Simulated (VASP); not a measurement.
A run of VASP 6.6.1 is set up as follows.

File INCAR:

```
SYSTEM = RbCeTe2
PREC = Accurate ; ENCUT = 520
EDIFF = 1E-6 ; ISMEAR = -1
SIGMA = 0.05 ; LREAL = .FALSE.
LASPH = .TRUE. ; NELM = 150
ALGO = Normal ; ISIF = 2
LWAVE = .FALSE. ; LCHARG = .TRUE.
ISPIN = 2 ; MAGMOM = 2.5 0 0 0
LORBIT = 11 ; LMAXMIX = 6
GGA = PE ; LELF = .TRUE.
LVHAR = .TRUE.
```

File KPOINTS:

```
regular mesh
0
G
  7 7 7
  0 0 0
```

Contents of POSCAR:

```
RbCeTe2
1.0
    2.3259000000      1.3428589911      8.4453333333
   -2.3259000000      1.3428589911      8.4453333333
    0.0000000000     -2.6857179822      8.4453333333
Ce Te Rb
1 2 1
Direct
    0.0000000000      0.0000000000      0.0000000000
    0.7360400000      0.7360400000      0.7360400000
    0.2639600000      0.2639600000      0.2639600000
    0.5000000000      0.5000000000      0.5000000000
```

Potentials or basis: VASP PAW PBE potentials, release 64 (Ce, Te, Rb_sv).

Command:

```console
$ cat potpaw_PBE.64/Ce/POTCAR potpaw_PBE.64/Te/POTCAR potpaw_PBE.64/Rb_sv/POTCAR > POTCAR
$ mpirun -np 1 vasp_std > vasp.out
```

Question: What does it give for the pressure?

Answer: 0.6 GPa.

Question: What does it give for the largest force?

Answer: 0.079 eV/Å.

Question: Estimate the site moments.

Answer: Ce +0.99; Te -0.02; Rb -0.00 μB.

Stress tensor (GPa, compression positive):
```
0.57 0.00 0.00
0.00 0.57 0.00
0.00 0.00 0.65
```

Caveat: the magnetic or orbital state may not be the lowest. The state reached can hang on the start; a lower one may exist.

The PBE single point behind this (4 atoms in its input) took 18 min of wall time on one MPI rank of Intel Xeon 6975P-C (Granite Rapids). The host was shared with other jobs.
